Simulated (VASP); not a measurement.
# ThPb3 (Pm-3m) in VASP: a series of runs

ThPb3 is run at these levels: PBEsol; tasks: single point, relaxation of cell and atoms.

Everything below comes from runs of VASP 6.6.1. Logs are shortened: lines on timing, memory, paths and dates and some standing lists are left out, and cuts for length are marked.

### 1 The cell of the first run

Symmetry: Pm-3m, No. 221, cubic system. Conventional cell: a = 4.833 Å, b = 4.833 Å, c = 4.833 Å, α = 90.00°, β = 90.00°, γ = 90.00°. Th (site symmetry m-3m) has 12 Pb at 3.42 Å within 4.5 Å. Within 4.5 Å of Pb (site symmetry 4/mmm) lie 4 Th at 3.42 Å and 8 Pb at 3.42 Å.

### 2 Single point, PBEsol

The input, INCAR:

```
SYSTEM = ThPb3
PREC = Accurate
ENCUT = 520
EDIFF = 1E-7
ISMEAR = -1
SIGMA = 0.05
LREAL = .False.
LASPH = .True.
NELM = 100
ALGO = Normal
ISIF = 2
LWAVE = .False.
LCHARG = .False.
GGA = PS
NBANDS = 35
```

The input, KPOINTS:

```
Automatic mesh
0
Gamma
  7 7 7
  0 0 0
```

The input, POSCAR:

```
ThPb3
1.0
    4.8333026686      0.0000000000      0.0000000000
    0.0000000000      4.8333026686      0.0000000000
    0.0000000000      0.0000000000      4.8333026686
Th Pb
1 3
Direct
    0.0000000000      0.0000000000      0.0000000000
    0.0000000000      0.5000000000      0.5000000000
    0.5000000000      0.0000000000      0.5000000000
    0.5000000000      0.5000000000      0.0000000000
```

Potentials or basis: VASP PAW PBE potentials, release 64 (Th, Pb_d).

Command:

```bash
> cat potpaw_PBE.64/Th/POTCAR potpaw_PBE.64/Pb_d/POTCAR > POTCAR
> mpirun -np 1 vasp_std > vasp.out
```

OUTCAR:

```text
SYSTEM = ThPb3
   PREC = Accurate
   ENCUT = 520
   EDIFF = 1E-7
   ISMEAR = -1
   LREAL = .False.
   LASPH = .True.
   NELM = 100
   ISIF = 2
   GGA = PS

 ion  position               nearest neighbor table
   1  0.000  0.000  0.000-   2 3.42   3 3.42   4 3.42   2 3.42   3 3.42   2 3.42   4 3.42   2 3.42
                             3 3.42   4 3.42   3 3.42   4 3.42
   2  0.000  0.500  0.500-   1 3.42   3 3.42   4 3.42   1 3.42   4 3.42   1 3.42   3 3.42   1 3.42
                             3 3.42   4 3.42   4 3.42   3 3.42
   3  0.500  0.000  0.500-   1 3.42   2 3.42   4 3.42   1 3.42   4 3.42   2 3.42   4 3.42   4 3.42
                             1 3.42   2 3.42   1 3.42   2 3.42
   4  0.500  0.500  0.000-   1 3.42   2 3.42   3 3.42   2 3.42   3 3.42   1 3.42   3 3.42   3 3.42
                             1 3.42   2 3.42   2 3.42   1 3.42

  LATTYP: Found a simple cubic cell.
 ALAT       =     4.8333026686

  Lattice vectors:

 A1 = (   4.8333026686,   0.0000000000,   0.0000000000)
 A2 = (   0.0000000000,   4.8333026686,   0.0000000000)
 A3 = (   0.0000000000,   0.0000000000,   4.8333026686)

Analysis of symmetry for initial positions (statically):
=====================================================================
 Subroutine PRICEL returns:
 Original cell was already a primitive cell.

 Routine SETGRP: Setting up the symmetry group for a
 simple cubic supercell.

 Subroutine GETGRP returns: Found 48 space group operations
 (whereof 48 operations were pure point group operations)
 out of a pool of 48 trial point group operations.

The static configuration has the point symmetry O_h .

Analysis of symmetry for dynamics (positions and initial velocities):
=====================================================================
 Subroutine PRICEL returns:
 Original cell was already a primitive cell.

 Routine SETGRP: Setting up the symmetry group for a
 simple cubic supercell.

 Subroutine GETGRP returns: Found 48 space group operations
 (whereof 48 operations were pure point group operations)
 out of a pool of 48 trial point group operations.

The dynamic configuration has the point symmetry O_h .

 Subroutine INISYM returns: Found 48 space group operations
 (whereof 48 operations are pure point group operations),
 and found     1 'primitive' translations

----------------------------------------------------------------------------------------

                                     Primitive cell

  volume of cell :     112.9099

  direct lattice vectors                    reciprocal lattice vectors
     4.833302669  0.000000000  0.000000000     0.206897864  0.000000000  0.000000000
     0.000000000  4.833302669  0.000000000     0.000000000  0.206897864  0.000000000
     0.000000000  0.000000000  4.833302669     0.000000000  0.000000000  0.206897864

  length of vectors
     4.833302669  4.833302669  4.833302669     0.206897864  0.206897864  0.206897864

  position of ions in fractional coordinates (direct lattice)
     0.000000000  0.000000000  0.000000000
     0.000000000  0.500000000  0.500000000
     0.500000000  0.000000000  0.500000000
     0.500000000  0.500000000  0.000000000

  ion indices of the primitive-cell ions
   primitive index   ion index
                 1           1
                 2           2
                 3           3
                 4           4

----------------------------------------------------------------------------------------

 KPOINTS: Automatic mesh

Automatic generation of k-mesh.
 Grid dimensions read from file:
 generate k-points for:    7    7    7

 Generating k-lattice:

  Cartesian coordinates                     Fractional coordinates (reciprocal lattice)
     0.029556838  0.000000000  0.000000000     0.142857143  0.000000000  0.000000000
     0.000000000  0.029556838  0.000000000     0.000000000  0.142857143  0.000000000
     0.000000000  0.000000000  0.029556838     0.000000000  0.000000000  0.142857143

  Length of vectors
     0.029556838  0.029556838  0.029556838

  Shift w.r.t. Gamma in fractional coordinates (k-lattice)
     0.000000000  0.000000000  0.000000000

 Subroutine IBZKPT returns following result:
 ===========================================

 Found     20 irreducible k-points:

 Following reciprocal coordinates:
            Coordinates               Weight
  0.000000  0.000000  0.000000      1.000000
  0.142857  0.000000  0.000000      6.000000
  0.285714  0.000000  0.000000      6.000000
  0.428571  0.000000  0.000000      6.000000
  0.142857  0.142857  0.000000     12.000000
  0.285714  0.142857  0.000000     24.000000
[... 12 lines left out ...]
  0.428571  0.428571  0.285714     24.000000
  0.428571  0.428571  0.428571      8.000000
   k-points           NKPTS =     20   k-points in BZ     NKDIM =     20   number of bands    NBANDS=     35
   number of dos      NEDOS =    301   number of ions     NIONS =      4
   total plane-waves  NPLWV =  46656
   dimension x,y,z NGX =    36 NGY =   36 NGZ =   36
   dimension x,y,z NGXF=    72 NGYF=   72 NGZF=   72
   ions per type =               1   3
   NGX,Y,Z   is equivalent  to a cutoff of  12.38, 12.38, 12.38 a.u.
   NGXF,Y,Z  is equivalent  to a cutoff of  24.77, 24.77, 24.77 a.u.
 SYSTEM =  ThPb3
   PREC   = accura    normal or accurate (medium, high low for compatibility)
   ISTART =      0    job   : 0-new  1-cont  2-samecut
   ICHARG =      2    charge: 1-file 2-atom 10-const
   ISPIN  =      1    spin polarized calculation?
   LNONCOLLINEAR =      F non collinear calculations
   LSORBIT =      F    spin-orbit coupling
   LASPH  =      T    aspherical Exc in radial PAW
   ENCUT  =  520.0 eV  38.22 Ry    6.18 a.u.   8.99  8.99  8.99*2*pi/ulx,y,z
   NELM   =    100;   NELMIN=  2; NELMDL= -5     # of ELM steps
   EDIFF  = 0.1E-06   stopping-criterion for ELM
   LREAL  =      F    real-space projection
   EDIFFG = 0.1E-05   stopping-criterion for IOM
   NSW    =      0    number of steps for IOM
   IBRION =     -1    ionic relax: 0-MD 1-quasi-New 2-CG
   NFREE  =      0    steps in history (QN), initial steepest desc. (CG)
   ISIF   =      2    stress and relaxation
   ISYM   =      2    0-nonsym 1-usesym 2-fastsym
   POTIM  = 0.5000    time-step for ionic-motion
   TEBEG  =    0.0;   TEEND  =   0.0 temperature during run
   PSTRESS=    0.0 pullay stress
   NELECT =      54.0000    total number of electrons
   NUPDOWN=      -1.0000    fix difference up-down
   EMIN   =  10.00;   EMAX   =-10.00  energy-range for DOS
   EFERMI =   0.00;   METHOD = LEGACY
   ISMEAR =    -1;   SIGMA  =   0.05  broadening in eV -4-tet -1-fermi 0-gaus
   EFERMI_NEDOS =   21; number of points for ismear=-14 and -15
   IALGO  =     38    algorithm
   IMIX   =      4    mixing-type and parameters
     AMIX     =   0.40;   BMIX     =  1.00
     AMIX_MAG =   1.60;   BMIX_MAG =  1.00
  volume/ion in A,a.u.               =      28.23       190.49
  Fermi-wavevector in a.u.,A,eV,Ry     =   1.280252  2.419325 22.300560  1.639045
  Thomas-Fermi vector in A             =   2.412690
   LORBIT       =      0    0 simple, 1 ext, 2 COOP (PROOUT), +10 PAW based schemes
   GGA     = PS    functional components
   LHFCALC =     F    Hartree Fock is set to
   AEXX    =    0.0000 exact exchange contribution
   IVDW    =     0    specifies the selected vdW correction
   LEPSILON=     F    determine dielectric tensor
   LRPA    =     F    only Hartree local field effects (RPA)
 non-spin polarized calculation
  energy-cutoff  :      520.00
  volume of cell :      112.91
 maximum number of plane-waves:      3067
 NGX is ok and might be reduce to    36
   NGX = 17   NGY = 17   NGZ = 17

 number of electron      54.0000036 magnetization

 Free energy of the ion-electron system (eV)
  ---------------------------------------------------
  ext. energy  EPLUGINS =         0.00000000
  ---------------------------------------------------
  free energy    TOTEN  =       -21.21078083 eV

  energy without entropy =      -21.18472292  energy(sigma->0) =      -21.19775188

 E-fermi :   8.4398     XC(G=0): -10.9468

 val. band max:        8.4276817617   @ k =   0.4286   0.1429   0.1429
 cond. band min:       8.5083985360   @ k =   0.4286   0.2857   0.1429
 fundamental gap:      0.0807167743
 Fermi energy:         8.4398034921

 k-point     1 :       0.0000    0.0000    0.0000
  band No.  band energies     occupation
      1     -31.8047      2.00000
      2      -9.7423      2.00000
      3      -9.7423      2.00000
      4      -9.7423      2.00000
      5      -8.6976      2.00000
      6      -8.6976      2.00000
[... 27 lines left out ...]
     34      10.0438      0.00000
     35      10.2979      0.00000

 k-point     2 :       0.1429    0.0000    0.0000
  band No.  band energies     occupation
      1     -31.8043      2.00000
      2      -9.7954      2.00000
      3      -9.7672      2.00000
      4      -9.7672      2.00000
      5      -8.6931      2.00000
      6      -8.6669      2.00000
[... 27 lines left out ...]
     34      10.1040      0.00000
     35      10.4557      0.00000

 k-point     3 :       0.2857    0.0000    0.0000
  band No.  band energies     occupation
      1     -31.8036      2.00000
      2      -9.9046      2.00000
      3      -9.8186      2.00000
      4      -9.8186      2.00000
      5      -8.6822      2.00000
      6      -8.5970      2.00000
[... 27 lines left out ...]
     34      10.3965      0.00000
     35      10.4815      0.00000

 k-point     4 :       0.4286    0.0000    0.0000
  band No.  band energies     occupation
      1     -31.8030      2.00000
      2      -9.9846      2.00000
      3      -9.8563      2.00000
      4      -9.8563      2.00000
      5      -8.6728      2.00000
      6      -8.5246      2.00000
[... 27 lines left out ...]
     34      10.4924      0.00000
     35      10.5160      0.00000

 k-point     5 :       0.1429    0.1429    0.0000
  band No.  band energies     occupation
      1     -31.8040      2.00000
      2      -9.8394      2.00000
      3      -9.7903      2.00000
      4      -9.7808      2.00000
      5      -8.6677      2.00000
      6      -8.6650      2.00000
[... 486 lines left out ...]
 k-point    18 :       0.4286    0.2857    0.2857
  band No.  band energies     occupation
      1     -31.8015      2.00000
      2      -9.9405      2.00000
      3      -9.8813      2.00000
      4      -9.8422      2.00000
      5      -8.6053      2.00000
      6      -8.5557      2.00000
[... 27 lines left out ...]
     34      10.3999      0.00000
     35      10.7015      0.00000

 k-point    19 :       0.4286    0.4286    0.2857
  band No.  band energies     occupation
      1     -31.8011      2.00000
      2      -9.9052      2.00000
      3      -9.8607      2.00000
      4      -9.8512      2.00000
      5      -8.5900      2.00000
      6      -8.5602      2.00000
[... 27 lines left out ...]
     34      10.4546      0.00000
     35      10.6771      0.00000

 k-point    20 :       0.4286    0.4286    0.4286
  band No.  band energies     occupation
      1     -31.8007      2.00000
      2      -9.8582      2.00000
      3      -9.8309      2.00000
      4      -9.8309      2.00000
      5      -8.5947      2.00000
      6      -8.5773      2.00000
[... 27 lines left out ...]
     34      10.3034      0.00000
     35      10.8989      0.00000

------------------------ aborting loop because EDIFF is reached ----------------------------------------

  FORCE on cell =-STRESS in cart. coord.  units (eV):
  Direction    XX          YY          ZZ          XY          YZ          ZX
  --------------------------------------------------------------------------------------
  -------------------------------------------------------------------------------------
  Total       -0.0223370     -0.0223370     -0.0223370      0.0000000      0.0000000     -0.0000000
  in kB       -0.3169590     -0.3169590     -0.3169590      0.0000000      0.0000000     -0.0000000
  external PRESSURE =      -0.3169590 kB  Pullay stress =       0.0000000 kB

 VOLUME and BASIS-vectors are now :
 -----------------------------------------------------------------------------
  energy-cutoff  :      520.00
  volume of cell :      112.91
      direct lattice vectors                 reciprocal lattice vectors
     4.833302669  0.000000000  0.000000000     0.206897864  0.000000000  0.000000000
     0.000000000  4.833302669  0.000000000     0.000000000  0.206897864  0.000000000
     0.000000000  0.000000000  4.833302669     0.000000000  0.000000000  0.206897864

 POSITION                                       TOTAL-FORCE (eV/Angst)
 -----------------------------------------------------------------------------------
      0.00000      0.00000      0.00000         0.000000      0.000000      0.000000
      0.00000      2.41665      2.41665         0.000000      0.000000      0.000000
      2.41665      0.00000      2.41665         0.000000      0.000000      0.000000
      2.41665      2.41665      0.00000         0.000000      0.000000      0.000000
 -----------------------------------------------------------------------------------
    total drift:                                0.000000      0.000000      0.000000

  FREE ENERGIE OF THE ION-ELECTRON SYSTEM (eV)
  ---------------------------------------------------
  free  energy   TOTEN  =       -21.2107808325 eV

  energy  without entropy=      -21.1847229241  energy(sigma->0) =      -21.19775188
```

It took 47 s on 1 thread of Intel Xeon 6975P-C (Granite Rapids), shared host; peak memory 0.25 GiB.

Results:

* Free energy: -21.2108 eV
* Pressure: 0.0 GPa
* Band gap on the k mesh: zero (bands 27 and 28 overlap by 1.66 eV)

Caveat: the PAW data sets were made with another functional, which shifts forces and pressure a little; spin-orbit coupling is left out, which moves the levels of the heavy elements.

[end of part 1 of 3]
